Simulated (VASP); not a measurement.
A run of VASP 6.6.1:

The input POSCAR:

```
YbSe
1.0
    2.9092914000      2.9092914000      5.8185828100
    5.8185828100      2.9092914000      2.9092914000
    2.9092914000      5.8185828100      2.9092914000
Yb Se
2 2
Direct
    0.0000000000      0.0000000000      0.0000000000
    0.5000000000      0.5000000000      0.5000000000
    0.2500000000      0.2500000000      0.2500000000
    0.7500000000      0.7500000000      0.7500000000
```

INCAR.step1

```
SYSTEM = YbSe
PREC     = Accurate       ! precision mode
ENCUT    = 520            ! plane-wave cutoff, eV
ISMEAR   = -1             ! smearing method
SIGMA    = 0.0198         ! smearing width, eV
LREAL    = .FALSE.        ! projectors in reciprocal space
LASPH    = .TRUE.         ! aspherical terms in the spheres
NELM     = 150            ! most SCF steps
LMAXMIX  = 6              ! l up to which the mixer works
LDAU     = .TRUE.         ! DFT+U
LDAUTYPE = 2            
LDAUL    = 3 -1           ! shell
LDAUU    = 4.15 0         ! U, eV
LDAUJ    = 0 0          
NBANDS   = 38             ! bands
GGA      = PE             ! functional
ALGO     = Normal         ! electronic algorithm
EDIFF    = 1E-4           ! SCF threshold, eV
LWAVE    = .TRUE.         ! write WAVECAR
LCHARG   = .FALSE.        ! write CHGCAR
```

File INCAR.step2:

```
SYSTEM = YbSe
PREC     = Accurate       ! precision mode
ENCUT    = 520            ! plane-wave cutoff, eV
EDIFF    = 1E-6           ! SCF threshold, eV
ISMEAR   = -1             ! smearing method
SIGMA    = 0.0198         ! smearing width, eV
LREAL    = .FALSE.        ! projectors in reciprocal space
LASPH    = .TRUE.         ! aspherical terms in the spheres
NELM     = 150            ! most SCF steps
ALGO     = Normal         ! electronic algorithm
ISIF     = 2              ! what is computed and relaxed
LWAVE    = .FALSE.        ! write WAVECAR
LCHARG   = .FALSE.        ! write CHGCAR
LMAXMIX  = 6              ! l up to which the mixer works
LDAU     = .TRUE.         ! DFT+U
LDAUTYPE = 2            
LDAUL    = 3 -1           ! shell
LDAUU    = 4.15 0         ! U, eV
LDAUJ    = 0 0          
LDAUPRINT= 1            
METAGGA  = R2SCAN         ! meta-GGA
LMIXTAU  = .TRUE.       
NBANDS   = 38             ! bands
ISTART   = 1
```

KPOINTS

```
regular mesh
0
G
  6 6 6
  0 0 0
```

Potentials or basis: VASP PAW PBE potentials, release 64 (Yb, Se).

The run is started by

```sh
$ cat potpaw_PBE.64/Yb/POTCAR potpaw_PBE.64/Se/POTCAR > POTCAR
$ cp INCAR.step1 INCAR
$ mpirun -np 1 vasp_std > vasp.out
$ cp INCAR.step2 INCAR
$ mpirun -np 1 vasp_std > vasp.out
```

Hardware: 1 thread of Intel(R) Xeon(R) 6975P-C (Granite Rapids), on a shared host.

Task: Estimate the wall time of this run.

Result: Wall time 21 min on 1 thread of Intel(R) Xeon(R) 6975P-C (Granite Rapids), on a shared host, peak memory 0.5 GiB. Counts: k points 32.
